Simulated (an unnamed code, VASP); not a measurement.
# MnPd in two plane-wave programs, part 2 of 2

Wanted: the spread between two codes on one cell, functional and k mesh. The cell is taken from a series of runs on this material, whose earlier steps may have relaxed, scaled, displaced or heated it; both programs get it as it stands.

VASP 6.6.1 and the unnamed code.

So far: The structure; VASP: relaxation of cell and atoms, PBEsol.

## (3) the unnamed code: relaxation of cell and atoms, PBEsol

Level of this step: the unnamed code beside VASP: Kohn-Sham DFT, plane waves, PBEsol (unnamed code).

The unnamed code runs on its default PAW (the set named soft_2) files.

The same cell, functional, mesh and smearing now go to the unnamed code, which takes its cutoff from its data sets.

input.yaml

```yaml
crystal:
  lattice:
    - [2.8853257089, 0.0, 0.0]
    - [0.0, 2.8853257089, 0.0]
    - [0.0, 0.0, 3.4482311646]
  atoms:
    - { symbol: Mn, position: [0.0, 0.0, 0.0], spin: 4.19 }
    - { symbol: Pd, position: [0.5, 0.5, 0.5], spin: 0.42 }
kpoints:
  mp_grid: { grid: [10, 10, 8] }
hamiltonian:
  xc: pbesol
scf:
  occupations: { method: gaussian, width: 0.15 }
output:
  forces: true
  stress: true
  eigenvalues: true
  populations: true
magnetization:
  spin_polarized: true
relax:
  adjacent_minimum: "off"
  f_tol: 0.001
  max_steps: 60
  cell: { stress_tol: 0.01 }
```

The run is started by

```
> dft run input.yaml --threads 4 --pin off --max-ram 8192MiB --backend cpu --events-out ev --progress --plain --runs-dir out
```

Numbers of over 12 decimals in the logs are rounded to 6 here.

Log:

```text
Engine: dft, aarch64-unknown-linux-gnu
Pseudopotentials: kind: paw
Pseudopotential: Mn, paw, valence charge 15, recommended cutoff 420 eV (normal), Mn.paw
Pseudopotential: Pd, paw, valence charge 18, recommended cutoff 420 eV (normal), Pd.paw
Functional definition: PBEsol
  exchange = pbesol_x
  correlation = pbesol_c
Crystal: 2 atoms, lattice volume = 28.707 Å³
Basis set: ecut = 420 eV, 559 PW (Γ), exchange–correlation on 40×40×48 points (8 copies of the dense FFT grid, shifted against one another)
Bands: 23, of which v1, the nominal top of the filled ones, is band 17 counted from 1 (16 counted from 0)
Symmetry: 16 space group operations
Space group: P4/mmm (ITA 123), of the structure as read, at distance tolerance 3.1e-5 Å
Magnetic group: BNS 123.339 (UNI 999), of the structure as read, at distance tolerance 3.1e-5 Å
k-points: 105 of 800
Non-local potential: Mn, projectors of the file, l = 0: 3, l = 1: 2, l = 2: 3, l = 3: 1
Non-local potential: Pd, projectors of the file, l = 0: 2, l = 1: 2, l = 2: 2, l = 3: 1
PAW form: soft (Blöchl's): semilocal exchange-correlation on the pseudo side does not see the compensation charge
PAW frozen core: Mn, regenerated for the run's functional, and the local potential with it (the file was generated under x = pbe(κ = 0.804, μ = 0.219515), c = pbe(β = 0.066725))
PAW frozen core: Pd, regenerated for the run's functional, and the local potential with it (the file was generated under x = pbe(κ = 0.804, μ = 0.219515), c = pbe(β = 0.066725))
PAW one-centre angular grid: Mn, 590 points (default); XC on 64 Gauss nodes
PAW one-centre angular grid: Pd, 590 points (default); XC on 64 Gauss nodes
Initial density: superposition of atomic densities (chi_scale 0.1, normalization cell)
Starting moments: Σ|m| = 4.61 μB on 2 of 2 sites
Initial wavefunctions: pseudopotential atomic-orbital guess
Functional: x = pbesol(κ = 0.804, μ = 0.123457), c = pbesol(β = 0.046)
SCF iter   1: F=—  HF=-10777.649093 eV  |F-HF|=—  |Δ(HF+E_count)|=         —  Δρ=1.21e-1 (↑1.08e-1 ↓1.21e-1)  dr2=2.09e1  dr2_m=5.70e-2  M=4.175 μB ∫|m|=4.211 μB  β_m=0.30  ethr=3.10e-3  ⟨swp⟩=4.6  Hψ=18304  notcnv=0
Mixer restart at iter 1: flushing history
preconditioner: auto → none  [metal: Δε(μ)=0.014 eV  Ē_g=8.670 eV  σ=0.150 eV  W_gap=0.05  n_scr=6 (ndim 8)  ℏωp=28.6 eV  f_vac=0.000  D(μ)=1.88/eV (n_scr^D=18)  sad-step TF]
SCF iter   2: F=—  HF=-10775.917191 eV  |F-HF|=—  |Δ(HF+E_count)|=    1.73e0  Δρ=4.80e-2 (↑3.81e-2 ↓4.80e-2)  dr2=3.04e0  dr2_m=2.21e-2  M=4.307 μB ∫|m|=4.349 μB  β_m=0.38  ethr=3.10e-3  ⟨swp⟩=2.6  Hψ=10640  notcnv=0  defer=298
SCF iter   3: F=—  HF=-10775.534665 eV  |F-HF|=—  |Δ(HF+E_count)|=   3.83e-1  Δρ=1.47e-2 (↑1.47e-2 ↓1.31e-2)  dr2=1.23e-1  dr2_m=6.85e-3  M=4.322 μB ∫|m|=4.374 μB  β_m=0.46  ethr=3.10e-3  ⟨swp⟩=2.2  Hψ=8455  notcnv=0  defer=300
SCF iter   4: F=—  HF=-10775.531131 eV  |F-HF|=—  |Δ(HF+E_count)|=         —  Δρ=7.02e-3 (↑6.35e-3 ↓7.02e-3)  dr2=2.46e-2  dr2_m=6.59e-4  M=4.316 μB ∫|m|=4.374 μB  β_m=0.46  ethr=3.72e-4  ⟨swp⟩=2.8  Hψ=9507  notcnv=0  defer=297
Mixer restart at iter 4: flushing history
SCF iter   5: F=—  HF=-10775.533257 eV  |F-HF|=—  |Δ(HF+E_count)|=   2.13e-3  Δρ=6.37e-3 (↑6.37e-3 ↓2.84e-3)  dr2=8.57e-3  dr2_m=3.34e-3  M=4.331 μB ∫|m|=4.393 μB  β_m=0.44  ethr=7.44e-5  ⟨swp⟩=2.0  Hψ=9007  notcnv=0  defer=295
SCF iter   6: F=—  HF=-10775.535629 eV  |F-HF|=—  |Δ(HF+E_count)|=   2.37e-3  Δρ=3.33e-3 (↑1.41e-3 ↓3.33e-3)  dr2=3.29e-3  dr2_m=6.10e-4  M=4.324 μB ∫|m|=4.387 μB  β_m=0.52  ethr=2.60e-5  ⟨swp⟩=2.2  Hψ=7709  notcnv=0  defer=296
SCF iter   7: F=—  HF=-10775.542037 eV  |F-HF|=—  |Δ(HF+E_count)|=   6.41e-3  Δρ=1.47e-3 (↑1.47e-3 ↓9.21e-4)  dr2=9.48e-4  dr2_m=2.25e-4  M=4.325 μB ∫|m|=4.390 μB  β_m=0.49  ethr=9.97e-6  ⟨swp⟩=2.0  Hψ=8114  notcnv=0  defer=294
SCF iter   8: F=—  HF=-10775.542661 eV  |F-HF|=—  |Δ(HF+E_count)|=   6.24e-4  Δρ=7.33e-4 (↑7.12e-4 ↓7.33e-4)  dr2=9.55e-5  dr2_m=1.15e-4  M=4.326 μB ∫|m|=4.392 μB  β_m=0.58  ethr=2.87e-6  ⟨swp⟩=2.0  Hψ=6411  notcnv=0  defer=294
SCF iter   9: F=—  HF=-10775.543056 eV  |F-HF|=—  |Δ(HF+E_count)|=   3.95e-4  Δρ=2.99e-4 (↑2.99e-4 ↓2.36e-4)  dr2=1.03e-5  dr2_m=1.62e-5  M=4.326 μB ∫|m|=4.392 μB  β_m=0.66  ethr=2.90e-7  ⟨swp⟩=2.0  Hψ=6895  notcnv=0  defer=294
SCF iter  10: F=—  HF=-10775.543092 eV  |F-HF|=—  |Δ(HF+E_count)|=   3.59e-5  Δρ=6.22e-5 (↑6.22e-5 ↓2.87e-5)  dr2=3.93e-7  dr2_m=4.92e-7  M=4.326 μB ∫|m|=4.392 μB  β_m=0.69  ethr=3.13e-8  ⟨swp⟩=2.0  Hψ=7907  notcnv=0  defer=294
SCF iter  11: F=—  HF=-10775.543092 eV  |F-HF|=—  |Δ(HF+E_count)|=   4.98e-7  Δρ=6.81e-6 (↑6.81e-6 ↓1.92e-6)  dr2=9.79e-9  dr2_m=4.05e-9  M=4.326 μB ∫|m|=4.392 μB  β_m=0.81  ethr=1.19e-9  ⟨swp⟩=2.0  Hψ=7104  notcnv=0  defer=294
[...]
SCF iter   5: F=—  HF=-10775.543120 eV  |F-HF|=—  |Δ(HF+E_count)|=   7.28e-8  Δρ=5.24e-6 (↑4.23e-6 ↓5.24e-6)  dr2=7.37e-9  dr2_m=4.14e-9  M=4.328 μB ∫|m|=4.394 μB  β_m=0.76  ethr=9.93e-11  ⟨swp⟩=2.0  Hψ=6623  notcnv=0
SCF iter   6: F=-10775.543120 eV  HF=-10775.543120 eV  |F-HF|=3.17e-8  |Δ(HF+E_count)|=   6.06e-8  Δρ=6.69e-6 (↑3.09e-6 ↓6.69e-6)  dr2=3.48e-8  dr2_m=1.06e-9  M=4.328 μB ∫|m|=4.394 μB  ethr=2.23e-11  ⟨swp⟩=2.0  Hψ=15209  notcnv=0
SCF 2 converged in 6 iterations: F = -10775.543120 eV  dr2 = 3.48e-8
relax step   2: F+E_penalty+E_count = -10775.54312011 eV  Δ(F+E_penalty+E_count) = -2.768e-5 eV  max|allowed force component| = 0.000e0 eV/Å  Δτ_max = 0.0000 Å  P = -0.010 GPa  Ω = 28.722 Å³  energy of the carried Pulay correction = -5.483e-6 eV  (6 SCF iters, dr2 threshold 3.60e-8 eV, accepted)
[...]
relax step   3: F+E_penalty+E_count = -10775.54313162 eV  Δ(F+E_penalty+E_count) = -1.151e-5 eV  max|allowed force component| = 4.802e-29 eV/Å  Δτ_max = 0.0000 Å  P = +0.001 GPa  Ω = 28.724 Å³  energy of the carried Pulay correction = -6.114e-6 eV  (7 SCF iters, dr2 threshold 1.57e-8 eV, accepted)
[...]
relax step   4: F+E_penalty+E_count = -10775.54313903 eV  Δ(F+E_penalty+E_count) = -7.410e-6 eV  max|allowed force component| = 3.856e-29 eV/Å  Δτ_max = 0.0000 Å  P = +0.000 GPa  Ω = 28.724 Å³  stress off target by 2.53e-3 GPa  SCF on the basis re-selected at this cell (its energy is not comparable with the rows above)  (8 SCF iters)
basis re-selected at this cell: Δ(F+E_penalty+E_count) = -7.410e-6 eV, ΔP = -0.001 GPa vs the last step (what re-selecting the basis moved, of the pressure what is left beyond the Pulay correction that the steps carried, after the strain that the cell walked since its last selection, with what the two solves' SCF thresholds leave and, on support functions, any second-order correction that the steps lacked; it is no m [...]
SCF converged after 8 iterations
Magnetization: 4.3296 μB (18.6648 up, 14.3352 down)
Absolute magnetization: 4.3956 μB (∫|ρ↑−ρ↓|, with the PAW one-centre terms)
Spin contamination: 0.0792 ħ² per cell (⟨S²⟩ above its minimum at these occupations)
Per-site moments (μB) at R_I (Å): [(3.814070, 1.101743), (0.380998, 1.101743)]
Free energy (F): -10775.543139 eV
Harris-Foulkes:  -10775.543139 eV  (|F-HF|=1.82e-12)
Internal energy: -10775.533085 eV  (E = F + TS)
E sigma→0 (E₀):  -10775.538112 eV
Entropy (-TS):   -0.010054 eV (-5.027 meV/atom)
Fermi energy:    18.049284 eV
--- Per-component energies (eV) ---
  E_band       = -373.049950
  E_kinetic    = 815.181639
  E_local      = -3615.158189  (includes V_loc(G=0)·N_el)
  E_nonlocal   = 467.725363
  E_hartree    = 1473.249622
  E_xc         = -279.809212
  E_vxc        = -355.259096  (∫ρ·V_xc dr)
  E_paw        = -4958.497057  (= ΣΔE_a)
  E_vpaw       = -632.039122  (= ΣTr[D̂ρ^β])
  E_aug_tail   = 0.000202  (compensation charges beyond the density's cutoff)
  E_ewald      = -4678.697625
  E_core_change = 0.472174  (= ΣΔE_core)
  E_smearing   = -0.010054  (= −TS)
  E_closure    = -0.000000  (closes the sum)
  Σ components = -10775.543139   (vs F -10775.543139, Δ=0.00e0)
--- Forces (eV/Å), atoms counted from 1 ---
  atom   1  Mn    -0.00000000     0.00000000     0.00000000
  atom   2  Pd     0.00000000     0.00000000     0.00000000
  max |Σ_I F_I| component: 6.17e-29 eV/Å
--- Stress (GPa, compression-positive) ---
        0.001644      -0.000000      -0.000000
       -0.000000       0.001644      -0.000000
       -0.000000      -0.000000      -0.002530
  P = ⅓ Tr σ = 0.0003 GPa (0.003 kbar)
--- Band table (eV; the first three rows and the last of 210) ---
  k-point 0 ↑: bands = [... 13 lower, 15.4971, 15.6848, 16.6138, 17.2392, 17.5021, 17.5021, 22.5311, 27.8665, ... 2 higher]
  k-point 1 ↑: bands = [... 13 lower, 15.5559, 15.5590, 16.5665, 17.1687, 17.3055, 17.3055, 21.4440, 28.3234, ... 2 higher]
  k-point 2 ↑: bands = [... 13 lower, 15.2191, 15.7244, 16.4362, 16.8254, 16.8254, 16.9723, 19.3895, 29.5729, ... 2 higher]
  k-point 104 ↓: bands = [... 13 lower, 17.3434, 17.3434, 17.3584, 20.3217, 20.9476, 26.4024, 26.4024, 26.4762, ... 2 higher]
--- Relaxed structure (3 steps of the walk, 3 accepted, 1 SCFs on fresh bases) ---
  F+E_penalty+E_count = -10775.54313903 eV   max|allowed force component| = 3.856e-29 eV/Å   (the final SCF, on the basis selected at the relaxed cell)
  cell:  # Å, volume = 28.7238 Å³
    - [2.889380, 0.0, 0.0]
    - [0, 2.889380, 0.0]
    - [0.0, 0.0, 3.440584]
  atoms:
    - { symbol: Mn, position: [0, 0, 0.0] }
    - { symbol: Pd, position: [0.5, 0.5, 0.500000] }
--- Löwdin populations: 2 sites ---
  site symbol       q [e]    m [muB]
     0     Mn     14.9517     4.0253
     1     Pd     17.3852     0.3649
  spilling = 0.020092 (of n_electrons = 33.000000)
```

The job ended after 8.6 s (4 threads of Arm Neoverse V2, shared host; peak memory 0.42 GiB).

## (4) Differences

Known differences besides the potentials themselves: the data sets hold 33 valence electrons in the unnamed code (on its default PAW (the set named soft_2) files) and 23 in VASP; the cutoff is 420 eV in the unnamed code and 600 eV in VASP; the unnamed code makes its cores anew for this functional, VASP keeps those of its PBE data sets; the unnamed code adds a Pulay correction to the stress that steers its cell, VASP none; site moments are counted in spheres of each program's own size. Total energies have different zeros and are not compared.

Both answers:

| quantity | unnamed code | VASP | difference |
| --- | --- | --- | --- |
| volume (Å³) | 28.72 | 28.72 | +0.01 % |
| edge a after relaxation, in the typed setting (Å) | 2.889 | 2.890 | -0.01 % |
| edge c after relaxation, in the typed setting (Å) | 3.441 | 3.439 | +0.03 % |
| total moment (μB) | 4.33 | 4.33 | 0.00 |
| moment on Mn1 (μB) | 3.81 | 3.83 | -0.01 |
| moment on Pd2 (μB) | 0.38 | 0.34 | +0.04 |

## (5) What came out

```json
{
 "difference in edge c after relaxation, in the typed setting (relaxation of cell and atoms, PBEsol)": "0.035 %"
}
```

In words: The difference in edge c after relaxation, in the typed setting is 0.035 % (relaxation of cell and atoms, PBEsol), within the 1.2 % picked in this series as the mark of a large difference, as far as the stopping tolerances let one tell. The data sets hold unlike numbers of valence electrons (33 in the unnamed code and 23 in VASP), so part of the differences may come from the potentials. How closely two codes agree says nothing of how well the functional describes the real material.

[Lines on the potential files, build, host, timing and source positions are cut from VASP's logs without a mark.]

[Logs are printed without paths, hosts, clocks, repeated set-up lines and the standing remarks that a program may print on its own settings, such as how far it seeks lower states.]

[Hosts, paths, dates, database ids (printed as entryN), source tags and the programs' standing remarks are cut or masked in the printed files.]

[VASP runs that did not converge can be left out without a line of their own.]
